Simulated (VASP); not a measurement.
# BaTe (Fm-3m) in VASP: notebook

Runs on BaTe. Level: PBE. Tasks: single point, relaxation of cell and atoms.

All numbers are computed with VASP 6.6.1; they aren't measurements. Logs are shortened: lines on timing, memory, paths and dates and some standing lists are left out, and cuts for length are marked.

## Step 1: The cell of the first run

The structure is cubic, space group Fm-3m (No. 225). The conventional cell has a = 7.065 Å, b = 7.065 Å, c = 7.065 Å, α = 90.00°, β = 90.00°, γ = 90.00°. Within 4.6 Å of Ba (site symmetry m-3m) lie 6 Te at 3.53 Å. Within 4.6 Å of Te (site symmetry m-3m) lie 6 Ba at 3.53 Å.

## Step 2: Single point, PBE

INCAR reads:

```
PREC     = Accurate       # precision mode
ENCUT    = 520            # plane-wave cutoff, eV
EDIFF    = 1E-6           # SCF threshold, eV
ISMEAR   = 0              # smearing method
SIGMA    = 0.02           # smearing width, eV
LREAL    = False          # projectors in reciprocal space
LASPH    = True           # aspherical terms in the spheres
NELM     = 60             # most SCF steps
ALGO     = Normal         # electronic algorithm
ISIF     = 2              # what is computed and relaxed
LWAVE    = False          # write WAVECAR
LCHARG   = False          # write CHGCAR
GGA      = PE             # functional
NBANDS   = 15             # bands
```

KPOINTS reads:

```
Automatic mesh
0
Gamma
  8 8 8
```

POSCAR reads:

```
BaTe
1.0
    0.0000000000      3.5322558747      3.5322558747
    3.5322558747      0.0000000000      3.5322558747
    3.5322558747      3.5322558747      0.0000000000
Ba Te
1 1
Direct
    0.0000000000      0.0000000000      0.0000000000
    0.5000000000      0.5000000000      0.5000000000
```

Potentials or basis: VASP PAW PBE potentials, release 64 (Ba_sv, Te).

Command:

```bash
> cat potpaw_PBE.64/Ba_sv/POTCAR potpaw_PBE.64/Te/POTCAR > POTCAR
> mpirun -np 1 vasp_std > vasp.out
```

OUTCAR:

```text
PREC = Accurate
   ENCUT = 520
   EDIFF = 1E-6
   ISMEAR = 0
   LREAL = False
   LASPH = True
   NELM = 60
   ISIF = 2
   GGA = PE

 ion  position               nearest neighbor table
   1  0.000  0.000  0.000-   2 3.53   2 3.53   2 3.53   2 3.53   2 3.53   2 3.53
   2  0.500  0.500  0.500-   1 3.53   1 3.53   1 3.53   1 3.53   1 3.53   1 3.53

  LATTYP: Found a face centered cubic cell.
 ALAT       =     7.0645117494

  Lattice vectors:

 A1 = (   0.0000000000,   3.5322558747,   3.5322558747)
 A2 = (   3.5322558747,   0.0000000000,   3.5322558747)
 A3 = (   3.5322558747,   3.5322558747,   0.0000000000)

Analysis of symmetry for initial positions (statically):
=====================================================================
 Subroutine PRICEL returns:
 Original cell was already a primitive cell.

 Routine SETGRP: Setting up the symmetry group for a
 face centered cubic supercell.

 Subroutine GETGRP returns: Found 48 space group operations
 (whereof 48 operations were pure point group operations)
 out of a pool of 48 trial point group operations.

The static configuration has the point symmetry O_h .

Analysis of symmetry for dynamics (positions and initial velocities):
=====================================================================
 Subroutine PRICEL returns:
 Original cell was already a primitive cell.

 Routine SETGRP: Setting up the symmetry group for a
 face centered cubic supercell.

 Subroutine GETGRP returns: Found 48 space group operations
 (whereof 48 operations were pure point group operations)
 out of a pool of 48 trial point group operations.

The dynamic configuration has the point symmetry O_h .

 Subroutine INISYM returns: Found 48 space group operations
 (whereof 48 operations are pure point group operations),
 and found     1 'primitive' translations

----------------------------------------------------------------------------------------

                                     Primitive cell

  volume of cell :      88.1427

  direct lattice vectors                    reciprocal lattice vectors
     0.000000000  3.532255875  3.532255875    -0.141552599  0.141552599  0.141552599
     3.532255875  0.000000000  3.532255875     0.141552599 -0.141552599  0.141552599
     3.532255875  3.532255875  0.000000000     0.141552599  0.141552599 -0.141552599

  length of vectors
     4.995364164  4.995364164  4.995364164     0.245176294  0.245176294  0.245176294

  position of ions in fractional coordinates (direct lattice)
     0.000000000  0.000000000  0.000000000
     0.500000000  0.500000000  0.500000000

  ion indices of the primitive-cell ions
   primitive index   ion index
                 1           1
                 2           2

----------------------------------------------------------------------------------------

 KPOINTS: Automatic mesh

Automatic generation of k-mesh.
 Grid dimensions read from file:
 generate k-points for:    8    8    8

 Generating k-lattice:

  Cartesian coordinates                     Fractional coordinates (reciprocal lattice)
    -0.017694075  0.017694075  0.017694075     0.125000000  0.000000000  0.000000000
     0.017694075 -0.017694075  0.017694075     0.000000000  0.125000000  0.000000000
     0.017694075  0.017694075 -0.017694075     0.000000000  0.000000000  0.125000000

  Length of vectors
     0.030647037  0.030647037  0.030647037

  Shift w.r.t. Gamma in fractional coordinates (k-lattice)
     0.000000000  0.000000000  0.000000000

 Subroutine IBZKPT returns following result:
 ===========================================

 Found     29 irreducible k-points:

 Following reciprocal coordinates:
            Coordinates               Weight
  0.000000  0.000000  0.000000      1.000000
  0.125000  0.000000  0.000000      8.000000
  0.250000  0.000000  0.000000      8.000000
  0.375000  0.000000  0.000000      8.000000
  0.500000  0.000000  0.000000      4.000000
  0.125000  0.125000  0.000000      6.000000
[... 16 lines left out ...]
  0.500000  0.250000  0.125000     48.000000
 -0.375000  0.250000  0.125000     24.000000
 [... further k-points ...]
   k-points           NKPTS =     29   k-points in BZ     NKDIM =     29   number of bands    NBANDS=     15
   number of dos      NEDOS =    301   number of ions     NIONS =      2
   total plane-waves  NPLWV =  64000
   dimension x,y,z NGX =    40 NGY =   40 NGZ =   40
   dimension x,y,z NGXF=    80 NGYF=   80 NGZF=   80
   ions per type =               1   1
   NGX,Y,Z   is equivalent  to a cutoff of  13.31, 13.31, 13.31 a.u.
   NGXF,Y,Z  is equivalent  to a cutoff of  26.62, 26.62, 26.62 a.u.
 SYSTEM =  unknown system
   PREC   = accura    normal or accurate (medium, high low for compatibility)
   ISTART =      0    job   : 0-new  1-cont  2-samecut
   ICHARG =      2    charge: 1-file 2-atom 10-const
   ISPIN  =      1    spin polarized calculation?
   LNONCOLLINEAR =      F non collinear calculations
   LSORBIT =      F    spin-orbit coupling
   LASPH  =      T    aspherical Exc in radial PAW
   ENCUT  =  520.0 eV  38.22 Ry    6.18 a.u.   9.29  9.29  9.29*2*pi/ulx,y,z
   NELM   =     60;   NELMIN=  2; NELMDL= -5     # of ELM steps
   EDIFF  = 0.1E-05   stopping-criterion for ELM
   LREAL  =      F    real-space projection
   EDIFFG = 0.1E-04   stopping-criterion for IOM
   NSW    =      0    number of steps for IOM
   IBRION =     -1    ionic relax: 0-MD 1-quasi-New 2-CG
   NFREE  =      0    steps in history (QN), initial steepest desc. (CG)
   ISIF   =      2    stress and relaxation
   ISYM   =      2    0-nonsym 1-usesym 2-fastsym
   POTIM  = 0.5000    time-step for ionic-motion
   TEBEG  =    0.0;   TEEND  =   0.0 temperature during run
   PSTRESS=    0.0 pullay stress
   NELECT =      16.0000    total number of electrons
   NUPDOWN=      -1.0000    fix difference up-down
   EMIN   =  10.00;   EMAX   =-10.00  energy-range for DOS
   EFERMI =   0.00;   METHOD = LEGACY
   ISMEAR =     0;   SIGMA  =   0.02  broadening in eV -4-tet -1-fermi 0-gaus
   EFERMI_NEDOS =   21; number of points for ismear=-14 and -15
   IALGO  =     38    algorithm
   IMIX   =      4    mixing-type and parameters
     AMIX     =   0.40;   BMIX     =  1.00
     AMIX_MAG =   1.60;   BMIX_MAG =  1.00
  volume/ion in A,a.u.               =      44.07       297.41
  Fermi-wavevector in a.u.,A,eV,Ry     =   0.926942  1.751667 11.690424  0.859222
  Thomas-Fermi vector in A             =   2.052959
   LORBIT       =      0    0 simple, 1 ext, 2 COOP (PROOUT), +10 PAW based schemes
   GGA     = PE    functional components
   LHFCALC =     F    Hartree Fock is set to
   AEXX    =    0.0000 exact exchange contribution
   IVDW    =     0    specifies the selected vdW correction
   LEPSILON=     F    determine dielectric tensor
   LRPA    =     F    only Hartree local field effects (RPA)
 non-spin polarized calculation
 Gauss-broadening in eV      SIGMA  =   0.02
  energy-cutoff  :      520.00
  volume of cell :       88.14
 maximum number of plane-waves:      2421
 NGX is ok and might be reduce to    40
   NGX = 19   NGY = 19   NGZ = 19

 number of electron      16.0000000 magnetization

 Free energy of the ion-electron system (eV)
  ---------------------------------------------------
  ext. energy  EPLUGINS =         0.00000000
  ---------------------------------------------------
  free energy    TOTEN  =        -8.62864309 eV

  energy without entropy =       -8.62864309  energy(sigma->0) =       -8.62864309

 E-fermi :   2.2475     XC(G=0):  -8.1363

 val. band max:        2.1058025694   @ k =   0.0000   0.0000   0.0000
 cond. band min:       3.6836903554   @ k =   0.5000   0.5000   0.0000
 fundamental gap:      1.5778877860
 Fermi energy:         2.2474712106

 k-point     1 :       0.0000    0.0000    0.0000
  band No.  band energies     occupation
      1     -24.9862      2.00000
      2     -10.1310      2.00000
      3     -10.1310      2.00000
      4     -10.1310      2.00000
      5      -7.3755      2.00000
      6       2.1058      2.00000
      7       2.1058      2.00000
      8       2.1058      2.00000
      9       4.9106      0.00000
     10       5.0479      0.00000
     11       5.0479      0.00000
     12       5.0479      0.00000
     13       5.6359      0.00000
     14       5.6359      0.00000
     15       9.0893      0.00000

 k-point     2 :       0.1250    0.0000    0.0000
  band No.  band energies     occupation
      1     -24.9845      2.00000
      2     -10.1928      2.00000
      3     -10.1326      2.00000
      4     -10.1326      2.00000
      5      -7.2742      2.00000
      6       1.6061      2.00000
      7       1.8838      2.00000
      8       1.8838      2.00000
      9       5.0434      0.00000
     10       5.2370      0.00000
     11       5.2370      0.00000
     12       5.5917      0.00000
     13       6.0619      0.00000
     14       6.0619      0.00000
     15       9.5622      0.00000

 k-point     3 :       0.2500    0.0000    0.0000
  band No.  band energies     occupation
      1     -24.9806      2.00000
      2     -10.3287      2.00000
      3     -10.1365      2.00000
      4     -10.1365      2.00000
      5      -7.0383      2.00000
      6       0.7825      2.00000
      7       1.4687      2.00000
      8       1.4687      2.00000
      9       5.2179      0.00000
     10       5.7396      0.00000
     11       5.7396      0.00000
     12       6.8042      0.00000
     13       7.1062      0.00000
     14       7.1062      0.00000
     15      10.2739      0.00000

 k-point     4 :       0.3750    0.0000    0.0000
  band No.  band energies     occupation
      1     -24.9766      2.00000
      2     -10.4500      2.00000
      3     -10.1404      2.00000
      4     -10.1404      2.00000
      5      -6.8093      2.00000
      6       0.1673      2.00000
      7       1.1471      2.00000
      8       1.1471      2.00000
      9       5.6870      0.00000
     10       6.4547      0.00000
     11       6.4547      0.00000
     12       7.3223      0.00000
     13       8.3464      0.00000
     14       8.3464      0.00000
     15      10.0510      0.00000
[... 307 lines left out ...]
 k-point    22 :       0.3750    0.2500    0.1250
  band No.  band energies     occupation
      1     -24.9776      2.00000
      2     -10.3392      2.00000
      3     -10.1816      2.00000
      4     -10.1469      2.00000
      5      -6.9956      2.00000
      6       0.5340      2.00000
      7       1.3665      2.00000
      8       1.6147      2.00000
      9       4.7712      0.00000
     10       5.9987      0.00000
     11       6.4249      0.00000
     12       6.6414      0.00000
     13       7.1808      0.00000
     14       8.8074      0.00000
     15      10.0286      0.00000

 k-point    23 :       0.5000    0.2500    0.1250
  band No.  band energies     occupation
      1     -24.9744      2.00000
      2     -10.3934      2.00000
      3     -10.1998      2.00000
      4     -10.1576      2.00000
      5      -6.8968      2.00000
      6       0.3847      2.00000
      7       1.1313      2.00000
      8       1.3367      2.00000
      9       5.1895      0.00000
     10       6.5551      0.00000
     11       6.8973      0.00000
     12       7.0395      0.00000
     13       7.6692      0.00000
     14       9.2145      0.00000
     15       9.4298      0.00000

 k-point    24 :      -0.3750    0.2500    0.1250
  band No.  band energies     occupation
      1     -24.9730      2.00000
      2     -10.4161      2.00000
      3     -10.2023      2.00000
      4     -10.1660      2.00000
      5      -6.8570      2.00000
      6       0.3421      2.00000
      7       1.1066      2.00000
      8       1.1426      2.00000
      9       5.7830      0.00000
     10       6.0470      0.00000
     11       7.2413      0.00000
     12       7.4761      0.00000
     13       7.9516      0.00000
     14       8.8058      0.00000
     15       9.9750      0.00000

 [... further k-points ...]

------------------------ aborting loop because EDIFF is reached ----------------------------------------

  FORCE on cell =-STRESS in cart. coord.  units (eV):
  Direction    XX          YY          ZZ          XY          YZ          ZX
  --------------------------------------------------------------------------------------
  -------------------------------------------------------------------------------------
  Total        0.1659681      0.1659681      0.1659681      0.0000000      0.0000000      0.0000000
  in kB        3.0168156      3.0168156      3.0168156      0.0000000      0.0000000      0.0000000
  external PRESSURE =       3.0168156 kB  Pullay stress =       0.0000000 kB

 VOLUME and BASIS-vectors are now :
 -----------------------------------------------------------------------------
  energy-cutoff  :      520.00
  volume of cell :       88.14
      direct lattice vectors                 reciprocal lattice vectors
     0.000000000  3.532255875  3.532255875    -0.141552599  0.141552599  0.141552599
     3.532255875  0.000000000  3.532255875     0.141552599 -0.141552599  0.141552599
     3.532255875  3.532255875  0.000000000     0.141552599  0.141552599 -0.141552599

 POSITION                                       TOTAL-FORCE (eV/Angst)
 -----------------------------------------------------------------------------------
      0.00000      0.00000      0.00000         0.000000     -0.000000      0.000000
      3.53226      3.53226      3.53226        -0.000000      0.000000     -0.000000
 -----------------------------------------------------------------------------------
    total drift:                                0.000000     -0.000000     -0.000000

  FREE ENERGIE OF THE ION-ELECTRON SYSTEM (eV)
  ---------------------------------------------------
  free  energy   TOTEN  =        -8.6286430919 eV

  energy  without entropy=       -8.6286430919  energy(sigma->0) =       -8.62864309
```

Run time: 51 s. Hardware: 1 thread of AMD EPYC 7R13, shared host; peak memory 0.26 GiB.

What came out:

- Free energy: -8.6286 eV
- Pressure: 0.3 GPa
- Band gap on the k mesh: 1.58 eV (least direct gap 1.96 eV)

Levels at points of the mesh, in eV from the valence-band top:
```tsv
k point	band 5	band 6	band 7	band 8	band 9	band 10	band 11	band 12
(0.00, 0.00, 0.00)	-9.48	0.00	0.00	0.00	2.80	2.94	2.94	2.94
(0.50, 0.00, 0.00)	-8.82	-2.16	-1.07	-1.07	4.15	4.69	4.83	4.83
(0.50, 0.50, 0.00)	-9.28	-1.12	-0.38	-0.38	1.58	4.38	4.53	5.47
```

Caveat: spin-orbit coupling is left out, which moves the levels of the heavy elements. A k mesh can miss the band edges.

## Step 3: Relaxation of cell and atoms, PBE

INCAR reads:

```
SYSTEM = BaTe
PREC = Accurate ; ENCUT = 600
EDIFF = 1E-6 ; ISMEAR = 0
SIGMA = 0.02 ; LREAL = .False.
LASPH = .True. ; NELM = 80
ALGO = Normal ; ISIF = 3
LWAVE = .False. ; LCHARG = .False.
GGA = PE ; IBRION = 2
NSW = 100 ; EDIFFG = -0.005
```

KPOINTS reads:

```
Automatic mesh
0
Gamma
  8 8 8
  0 0 0
```

POSCAR is that of step 2.

Potentials or basis: VASP PAW PBE potentials, release 64 (Ba_sv, Te).

Command:

```bash
> cat potpaw_PBE.64/Ba_sv/POTCAR potpaw_PBE.64/Te/POTCAR > POTCAR
> mpirun -np 1 vasp_std > vasp.out
```

Run time: 79 s. Hardware: 1 thread of AMD EPYC 7R13, shared host; peak memory 0.26 GiB.

The run converged. Its results:

```
Free energy                           : -8.6298 eV
Relaxed volume                        : 44.52 Å³/atom
Relaxed cell                          : a = 5.012 Å, b = 5.012 Å, c = 5.012 Å, α = 60.00°, β = 60.00°, γ = 60.00°
Space group after relaxing (to 0.1 Å) : Fm-3m (No. 225)
Energy gained by relaxing             : 0.4 meV/atom
Ionic steps                           : 3
Pressure after relaxing               : 0.0 GPa
Band gap on the k mesh                : 1.60 eV (least direct gap 1.98 eV)
```

The path:
```csv
step,energy change (eV),largest force (eV/Å),pressure (GPa),volume (Å³)
1,0.0000,0.0000,0.30,88.14
2,-0.0008,0.0000,-0.06,89.21
3,-0.0008,0.0000,0.01,89.04
```

Final structure:
```
CELL_PARAMETERS angstrom
0.00000 3.54426 3.54426
3.54426 0.00000 3.54426
3.54426 3.54426 0.00000
ATOMIC_POSITIONS crystal
Ba 0.00000 0.00000 0.00000
Te 0.50000 0.50000 0.50000
```

Levels at points of the mesh, in eV from the valence-band top:
```
           k point  band 6  band 7  band 8  band 9  band 10  band 11
(0.00, 0.00, 0.00)    0.00    0.00    0.00    2.77     2.95     2.95
(0.50, 0.00, 0.00)   -2.14   -1.06   -1.06    4.14     4.66     4.81
(0.50, 0.50, 0.00)   -1.12   -0.38   -0.38    1.60     4.37     4.48
```

Caveat: spin-orbit coupling is left out, which moves the levels of the heavy elements. PBE usually gives volumes a little too large and moduli too small.
